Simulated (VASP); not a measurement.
## AlAs: a GW gap and what it depends on

Aim: test the GW correction to the gap of AlAs. The starting structure is a measured crystal structure from the Crystallography Open Database. Cell and atoms stay as given.

Main program and level: VASP 6.6.1; GW on LDA orbitals, with plane waves and PAW data sets made for GW.

## Step 1: The starting structure

Symmetry: F-43m, No. 216, cubic system. Conventional cell: a = 5.661 Å, b = 5.661 Å, c = 5.661 Å, α = 90.00°, β = 90.00°, γ = 90.00°. Nearest to As lie 4 Al at 2.45 Å. Al has 4 As at 2.45 Å nearest. Farther neighbours are not listed.

Coordinates:

```
As Al
1.0
     0.00000    2.83040    2.83040
     2.83040    0.00000    2.83040
     2.83040    2.83040    0.00000
As Al
1 1
Cartesian
  4.2456 4.2456 4.2456
  0.0000 0.0000 0.0000
```

## Step 2: G0W0 (response cutoff 100 eV, 4×4×4 mesh)

It reads the orbitals and their derivatives (WAVECAR and WAVEDER) of a run with the empty bands, which follows a ground-state run; neither is shown.

Input file INCAR:

```
SYSTEM = AlAs
PREC = Accurate
ENCUT = 300
ISMEAR = 0
SIGMA = 0.01
LREAL = .FALSE.
GGA = CA
NBANDS = 104
ALGO = EVGW0
NELMGW = 1
ENCUTGW = 100
NOMEGA = 40
PRECFOCK = Fast
NBANDSGW = 16
LWAVE = .FALSE.
LCHARG = .FALSE.
```

Input file POSCAR:

```
AlAs
1.0
    0.0000000000      2.8304000000      2.8304000000
    2.8304000000      0.0000000000      2.8304000000
    2.8304000000      2.8304000000      0.0000000000
As Al
1 1
Direct
    0.7500000000      0.7500000000      0.7500000000
    0.0000000000      0.0000000000      0.0000000000
```

Input file KPOINTS:

```
Automatic mesh
0
Gamma
4 4 4
0 0 0
```

The projector-augmented-wave data sets are As_GW and Al_GW (LDA family, release 64).

Command:

```
$ mpirun -np 8 vasp_std
```

The log of the run:

```text
[banner, memory and clock lines left out]
running    8 mpi-ranks, on    1 nodes
 distrk:  each k-point on    8 cores,    1 groups
 distr:  one band on    1 cores,    8 groups

 POSCAR found type information on POSCAR AsAl
 POSCAR found :  2 types and       2 ions
|                                                                             |
|           W    W    AA    RRRRR   N    N  II  N    N   GGGG   !!!           |
|           W    W   A  A   R    R  NN   N  II  NN   N  G    G  !!!           |
|           W    W  A    A  R    R  N N  N  II  N N  N  G       !!!           |
|           W WW W  AAAAAA  RRRRR   N  N N  II  N  N N  G  GGG   !            |
|           WW  WW  A    A  R   R   N   NN  II  N   NN  G    G                |
|           W    W  A    A  R    R  N    N  II  N    N   GGGG   !!!           |
|                                                                             |
|     For optimal performance we recommend to set                             |
|       NCORE = 2 up to number-of-cores-per-socket                            |
|     NCORE specifies how many cores store one orbital (NPAR=cpu/NCORE).      |
|     This setting can greatly improve the performance of VASP for DFT.       |
|     The default, NCORE=1 might be grossly inefficient on modern             |
|     multi-core architectures or massively parallel machines. Do your        |
|     Unfortunately you need to use the default for GW and RPA                |
|     calculations (for HF NCORE is supported but not extensively tested      |
|     yet).                                                                   |
|                                                                             |

|                                                                             |
|           W    W    AA    RRRRR   N    N  II  N    N   GGGG   !!!           |
|           W    W   A  A   R    R  NN   N  II  NN   N  G    G  !!!           |
|           W    W  A    A  R    R  N N  N  II  N N  N  G       !!!           |
|           W WW W  AAAAAA  RRRRR   N  N N  II  N  N N  G  GGG   !            |
|           WW  WW  A    A  R   R   N   NN  II  N   NN  G    G                |
|           W    W  A    A  R    R  N    N  II  N    N   GGGG   !!!           |
|                                                                             |
|     The default for ENCUTGWSOFT is different in this version of VASP.       |
|     please manually set ENCUTGWSOFT =100 in the INCAR file.                 |
|                                                                             |

 LDA part: xc-table for (Slater(with rela. corr.)+CA(PZ))
 , standard interpolation
 found WAVECAR, reading the header
 POSCAR, INCAR and KPOINTS ok, starting setup
 FFT: planning ... GRIDC
 FFT: planning ... GRID_SOFT
 FFT: planning ... GRID
 reading WAVECAR
 the WAVECAR file was read successfully
 initial charge from wavefunction
 available memory per node:     31.92 GB, setting MAXMEM to     32681

 The Fermi energy was updated, please check that it is located mid-gap
 values below the HOMO (VB) or above the LUMO (CB) will cause erroneous energies
 E-fermi :   4.0754

 calculate exact exchange contribution
 the WAVEDER file was read successfully
energies w=
    0.000    0.000    0.551    0.000    1.099    0.000    1.640    0.000
    2.172    0.000    2.694    0.000    3.205    0.000    3.704    0.000
    4.192    0.000    4.670    0.000    5.140    0.000    5.603    0.000
    6.062    0.000    6.520    0.000    6.978    0.000    7.439    0.000
    7.908    0.000    8.388    0.000    8.882    0.000    9.395    0.000
    9.934    0.000   10.503    0.000   11.110    0.000   11.766    0.000
   12.480    0.000   13.269    0.000   14.149    0.000   15.146    0.000
   16.293    0.000   17.634    0.000   19.232    0.000   21.178    0.000
   23.611    0.000   26.749    0.000   30.955    0.000   36.890    0.000
   45.884    0.000   61.069    0.000   92.016    0.000  188.772    0.000
 responsefunction array rank=     120
 LDA part: xc-table for (Slater(with rela. corr.)+CA(PZ))
 , standard interpolation

 min. memory requirement per mpi rank     67.4 MB, per node    539.4 MB

 allocating   5 responsefunctions rank=   120
 shmem allocating  40 responsefunctions rank=   120
 response function shared by NCSHMEM nodes    1
 Doing            5  frequencies on each core in blocks of           40
NQ=   1    0.0000    0.0000    0.0000,
|.........|.........|.........|.........|.........|.........|.........|.........
 performed         77000 updates of chi_q(r,r)
 total number of BLAS operations          7.95 Gflops
NQ=   2    0.2500    0.0000    0.0000,
|.........|.........|.........|.........|.........|.........|.........|.........
 performed        248000 updates of chi_q(r,r)
 total number of BLAS operations         22.75 Gflops
NQ=   3    0.5000    0.0000    0.0000,
|.........|.........|.........|.........|.........|.........|.........|.........
 performed        392000 updates of chi_q(r,r)
 total number of BLAS operations         36.22 Gflops
NQ=   4    0.2500    0.2500    0.0000,
|.........|.........|.........|.........|.........|.........|.........|.........
 performed        563000 updates of chi_q(r,r)
 total number of BLAS operations         50.18 Gflops
NQ=   5    0.5000    0.2500    0.0000,
|.........|.........|.........|.........|.........|.........|.........|.........
 performed        807000 updates of chi_q(r,r)
 total number of BLAS operations         71.31 Gflops
NQ=   6   -0.2500    0.2500    0.0000,
|.........|.........|.........|.........|.........|.........|.........|.........
 performed       1024000 updates of chi_q(r,r)
 total number of BLAS operations         87.69 Gflops
NQ=   7    0.5000    0.5000    0.0000,
|.........|.........|.........|.........|.........|.........|.........|.........
 performed       1148000 updates of chi_q(r,r)
 total number of BLAS operations         99.30 Gflops
NQ=   8   -0.2500    0.5000    0.2500,
|.........|.........|.........|.........|.........|.........|.........|.........
 performed       1312000 updates of chi_q(r,r)
 total number of BLAS operations        114.63 Gflops
 resolving degeneracies of screened two electron integrals

 calculate QP shifts <psi_nk| G(iteration)W_0 |psi_nk>: iteration 1
 entering main loop
```

The job ended after 4.2 s (8 MPI ranks of Intel Xeon 6975P-C (Granite Rapids), shared host; peak memory 1.1 GiB).

Lines that name or quote the potential files are left out of all logs, and their timing lines are given in words.

From OUTCAR (step 2):

```text
ion  position               nearest neighbor table
   1  0.750  0.750  0.750-   2 2.45   2 2.45   2 2.45   2 2.45
   2  0.000  0.000  0.000-   1 2.45   1 2.45   1 2.45   1 2.45

  LATTYP: Found a face centered cubic cell.
 ALAT       =     5.6608000000

 Subroutine GETGRP returns: Found 24 space group operations
 (whereof 24 operations were pure point group operations)

The static configuration has the point symmetry T_d .

 Found      8 irreducible k-points:

   k-points           NKPTS =      8   k-points in BZ     NKDIM =     64   number of bands    NBANDS=    104

   dimension x,y,z NGX =    24 NGY =   24 NGZ =   24
   dimension x,y,z NGXF=    48 NGYF=   48 NGZF=   48

   ENCUT  =  300.0 eV  22.05 Ry    4.70 a.u.   5.65  5.65  5.65*2*pi/ulx,y,z

   NELECT =       8.0000    total number of electrons

  energy-cutoff  :      300.00
  volume of cell :       45.35
      direct lattice vectors                 reciprocal lattice vectors
     0.000000000  2.830400000  2.830400000    -0.176653477  0.176653477  0.176653477
     2.830400000  0.000000000  2.830400000     0.176653477 -0.176653477  0.176653477
     2.830400000  2.830400000  0.000000000     0.176653477  0.176653477 -0.176653477

 k-points in reciprocal lattice and weights: Automatic mesh
   0.00000000  0.00000000  0.00000000       0.016
   0.25000000  0.00000000  0.00000000       0.125
   0.50000000  0.00000000  0.00000000       0.062
   0.25000000  0.25000000  0.00000000       0.094
   0.50000000  0.25000000  0.00000000       0.375
  -0.25000000  0.25000000  0.00000000       0.188
   0.50000000  0.50000000  0.00000000       0.047
  -0.25000000  0.50000000  0.25000000       0.094

 E-fermi :   4.0754

 QP shifts <psi_nk| G(iteration)W_0 |psi_nk>: iteration 1
 for sc-GW calculations column KS-energies equals QP-energies in previous step
 and V_xc(KS)=  KS-energies - (<T + V_ion + V_H > + <T+V_H+V_ion>^1  + <V_x>^1)
 k-point   1 :       0.0000    0.0000    0.0000
  band No.  KS-energies  QP-energies   sigma(KS)   V_xc(KS)     V^pw_x(r,r')   Z            occupation Imag(sigma)
      1      -8.4758      -8.7954     -11.6419     -11.1550     -17.8924       0.6564       2.0000       1.1867
      2       3.4242       3.1222     -11.9117     -11.5145     -13.2710       0.7604       2.0000       0.1038
      3       3.4242       3.1222     -11.9117     -11.5145     -13.2710       0.7604       2.0000       0.1038
      4       3.4242       3.1222     -11.9117     -11.5145     -13.2710       0.7604       2.0000       0.1038
      5       5.2815       6.0319      -9.3590     -10.3367      -5.5777       0.7675       0.0000      -0.0835
      6       7.6373       8.0341      -8.8816      -9.4085      -4.5444       0.7531       0.0000      -0.1198
      7       7.6373       8.0341      -8.8816      -9.4085      -4.5444       0.7531       0.0000      -0.1198
      8       7.6373       8.0341      -8.8816      -9.4085      -4.5444       0.7531       0.0000      -0.1198
    ...

 k-point   2 :       0.2500    0.0000    0.0000
  band No.  KS-energies  QP-energies   sigma(KS)   V_xc(KS)     V^pw_x(r,r')   Z            occupation Imag(sigma)
      1      -7.8974      -8.1914     -11.7832     -11.3484     -17.8234       0.6761       2.0000       1.1188
      2      -0.0075      -0.3874     -11.0167     -10.4989     -13.3044       0.7337       2.0000       0.1718
      3       2.9411       2.6099     -11.7380     -11.3017     -13.1899       0.7591       2.0000       0.1062
      4       2.9411       2.6099     -11.7380     -11.3017     -13.1899       0.7591       2.0000       0.1062
      5       5.8932       6.4331      -8.9846      -9.6908      -5.0698       0.7646       0.0000      -0.0923
      6       8.2604       8.6607      -8.8803      -9.4125      -4.3834       0.7521       0.0000      -0.1376
      7       8.2604       8.6607      -8.8803      -9.4125      -4.3834       0.7521       0.0000      -0.1376
      8       9.7332      10.2729      -9.4568     -10.1816      -4.7543       0.7447       0.0000      -0.1852
    ...

 k-point   3 :       0.5000    0.0000    0.0000
  band No.  KS-energies  QP-energies   sigma(KS)   V_xc(KS)     V^pw_x(r,r')   Z            occupation Imag(sigma)
      1      -7.0518      -7.2816     -12.1320     -11.7983     -17.8601       0.6889       2.0000       0.9891
      2      -2.1966      -2.6683     -10.5206      -9.8477     -13.8602       0.7009       2.0000       0.3230
      3       2.5940       2.2361     -11.6975     -11.2241     -13.2812       0.7559       2.0000       0.1117
      4       2.5940       2.2361     -11.6975     -11.2241     -13.2812       0.7559       2.0000       0.1117
      5       5.4163       5.9289      -8.9164      -9.5840      -5.1224       0.7678       0.0000      -0.0869
      6       8.0288       8.3843      -8.5523      -9.0214      -4.1302       0.7577       0.0000      -0.1311
      7       8.0288       8.3843      -8.5523      -9.0214      -4.1302       0.7577       0.0000      -0.1311
      8      10.9765      11.1902      -7.6482      -7.9340      -2.4657       0.7479       0.0000      -0.2875
    ...

 k-point   4 :       0.2500    0.2500    0.0000
  band No.  KS-energies  QP-energies   sigma(KS)   V_xc(KS)     V^pw_x(r,r')   Z            occupation Imag(sigma)
      1      -7.6979      -7.9791     -11.8265     -11.4145     -17.7967       0.6825       2.0000       1.0950
      2       0.1658      -0.1611     -11.2444     -10.8000     -13.4549       0.7356       2.0000       0.1660
      3       2.0685       1.6813     -11.3887     -10.8744     -13.0543       0.7529       2.0000       0.1146
      4       2.0685       1.6813     -11.3887     -10.8744     -13.0543       0.7529       2.0000       0.1146
      5       5.8890       6.2080      -8.3522      -8.7682      -4.4124       0.7669       0.0000      -0.0987
      6       7.0750       7.5080      -8.7596      -9.3265      -4.6366       0.7639       0.0000      -0.1115
      7      10.1749      10.6381      -9.4004     -10.0283      -4.4384       0.7377       0.0000      -0.2049
      8      10.1749      10.6381      -9.4004     -10.0283      -4.4384       0.7377       0.0000      -0.2049
    ...

[... 4 further parts left out ...]
```

G0W0 (response cutoff 100 eV, 4×4×4 mesh): the quasiparticle gap on this mesh is 1.856 eV, +0.553 eV from the LDA gap on the same points, with 104 bands.

## Step 3: G0W0 (response cutoff 160 eV, 4×4×4 mesh)

It reads the orbitals and their derivatives (WAVECAR and WAVEDER) of a run with the empty bands, which follows a ground-state run; neither is shown.

INCAR: that of step 2 with these lines changed.

```diff
@@ -7,6 +7,6 @@
 GGA = CA
-NBANDS = 104
+NBANDS = 216
 ALGO = EVGW0
 NELMGW = 1
-ENCUTGW = 100
+ENCUTGW = 160
 NOMEGA = 40
```

POSCAR is that of step 2.

KPOINTS is that of step 2.

Command:

```
$ mpirun -np 8 vasp_std
```

The log of the run:

```text
[banner, memory and clock lines left out]
running    8 mpi-ranks, on    1 nodes
[...]
[... a notice as in an earlier step ...]

|                                                                             |
|           W    W    AA    RRRRR   N    N  II  N    N   GGGG   !!!           |
|           W    W   A  A   R    R  NN   N  II  NN   N  G    G  !!!           |
|           W    W  A    A  R    R  N N  N  II  N N  N  G       !!!           |
|           W WW W  AAAAAA  RRRRR   N  N N  II  N  N N  G  GGG   !            |
|           WW  WW  A    A  R   R   N   NN  II  N   NN  G    G                |
|           W    W  A    A  R    R  N    N  II  N    N   GGGG   !!!           |
|                                                                             |
|     The default for ENCUTGWSOFT is different in this version of VASP.       |
|     please manually set ENCUTGWSOFT =160 in the INCAR file.                 |
|                                                                             |

[...]
total number of BLAS operations        269.66 Gflops
NQ=   4    0.2500    0.2500    0.0000,
|.........|.........|.........|.........|.........|.........|.........|.........
 performed       1179000 updates of chi_q(r,r)
 total number of BLAS operations        386.32 Gflops
NQ=   5    0.5000    0.2500    0.0000,
|.........|.........|.........|.........|.........|.........|.........|.........
 performed       1688000 updates of chi_q(r,r)
 total number of BLAS operations        567.77 Gflops
NQ=   6   -0.2500    0.2500    0.0000,
|.........|.........|.........|.........|.........|.........|.........|.........
 performed       2142000 updates of chi_q(r,r)
 total number of BLAS operations        727.99 Gflops
NQ=   7    0.5000    0.5000    0.0000,
|.........|.........|.........|.........|.........|.........|.........|.........
 performed       2402000 updates of chi_q(r,r)
 total number of BLAS operations        830.74 Gflops
NQ=   8   -0.2500    0.5000    0.2500,
|.........|.........|.........|.........|.........|.........|.........|.........
 performed       2745000 updates of chi_q(r,r)
 total number of BLAS operations        949.65 Gflops
 resolving degeneracies of screened two electron integrals

 calculate QP shifts <psi_nk| G(iteration)W_0 |psi_nk>: iteration 1
 entering main loop
[key lines of the parts left out:]
E-fermi :   4.0754
```

It took 8.6 s on 8 MPI ranks; peak memory 1.4 GiB; 65 s of CPU time.

From OUTCAR (step 3):

```text
 QP shifts <psi_nk| G(iteration)W_0 |psi_nk>: iteration 1
 for sc-GW calculations column KS-energies equals QP-energies in previous step
 and V_xc(KS)=  KS-energies - (<T + V_ion + V_H > + <T+V_H+V_ion>^1  + <V_x>^1)
 k-point   1 :       0.0000    0.0000    0.0000
  band No.  KS-energies  QP-energies   sigma(KS)   V_xc(KS)     V^pw_x(r,r')   Z            occupation Imag(sigma)
      1      -8.4758      -8.9030     -11.8047     -11.1550     -17.8924       0.6575       2.0000       1.0875
      2       3.4242       2.9587     -12.1246     -11.5145     -13.2710       0.7630       2.0000       0.0213
      3       3.4242       2.9587     -12.1246     -11.5145     -13.2710       0.7630       2.0000       0.0213
      4       3.4242       2.9587     -12.1246     -11.5145     -13.2710       0.7630       2.0000       0.0213
      5       5.2815       5.9144      -9.5109     -10.3367      -5.5777       0.7663       0.0000      -0.1501
      6       7.6373       7.9512      -8.9915      -9.4085      -4.5444       0.7529       0.0000      -0.1551
      7       7.6373       7.9512      -8.9915      -9.4085      -4.5444       0.7529       0.0000      -0.1551
      8       7.6373       7.9512      -8.9915      -9.4085      -4.5444       0.7529       0.0000      -0.1551
    ...

[... 1 part as in an earlier step ...]

[... 2 further parts left out ...]
[key lines of the parts left out:]
E-fermi :   4.0754
```

G0W0 (response cutoff 160 eV, 4×4×4 mesh): the quasiparticle gap on this mesh is 1.963 eV, +0.660 eV from the LDA gap on the same points, with 216 bands.

(Continued in part 2 of 3.)

[Lines on the potential files, build, host, timing and source positions are cut from VASP's logs without a mark.]

[Logs are printed without paths, hosts, clocks, repeated set-up lines and the standing remarks that a program may print on its own settings, such as how far it seeks lower states.]

[Hosts, paths, dates, database ids (printed as entryN), source tags and the programs' standing remarks are cut or masked in the printed files.]
